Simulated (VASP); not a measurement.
The system is BeGa.

```
Be Ga
1.0
     2.66385    0.00000    0.00000
     0.00000    2.66385    0.00000
     0.00000    0.00000    3.77490
Be Ga
1 1
Cartesian
  1.3319 1.3319 1.8875
  0.0000 0.0000 0.0000
```

The cell comes from a database or a generator and needn't be the stable form of this composition.

The cell isn't the ideal one: Al -> Ga, Mg -> Be on all its sites, in the parent's cell.

- Program: VASP 6.6.1
- Task: relaxation of cell and atoms
- Functional: PBE
- Potentials or basis: VASP PAW PBE potentials, release 64 (Be, Ga_d)
- Cutoff: 600 eV
- k mesh: 16 × 16 × 12
- Occupations: gaussian, width 0.1 eV
- Spin: no spin polarisation

At the start: pressure -3.0 GPa; volume 13.39 Å³/atom.

Question: How do energy, volume and symmetry change on relaxing?

Answer: Over 8 steps the energy falls by 8.7 meV/atom and the volume is 12.90 Å³/atom (-3.7 %); space group P4/mmm (No. 123, to 0.05 Å).

Step by step:
```tsv
step	energy change (eV)	largest force (eV/Å)	pressure (GPa)	volume (Å³)
1	0.0000	0.0000	-2.98	26.79
2	-0.0160	0.0000	-0.07	25.83
3	-0.0163	0.0000	0.43	25.68
4	-0.0163	0.0000	0.51	25.66
5	-0.0172	0.0000	0.15	25.77
6	-0.0174	0.0000	-0.08	25.83
7	-0.0174	0.0000	-0.11	25.84
8	-0.0174	0.0000	0.00	25.81
```

Final structure:
```xyz
2
Lattice="2.6610 0.0000 0.0000 0.0000 2.6610 0.0000 0.0000 0.0000 3.6445" Properties=species:S:1:pos:R:3 pbc="T T T"
Be    1.3305    1.3305    1.8222
Ga    0.0000    0.0000    0.0000
```

Run time: the PBE cell relaxation behind this (2 atoms in its input) took 4.8 min on one MPI rank of Intel Xeon Platinum 8488C (Sapphire Rapids). Command: `mpirun -np 1 vasp_std > vasp.out`. The host was shared, so the time is rough.
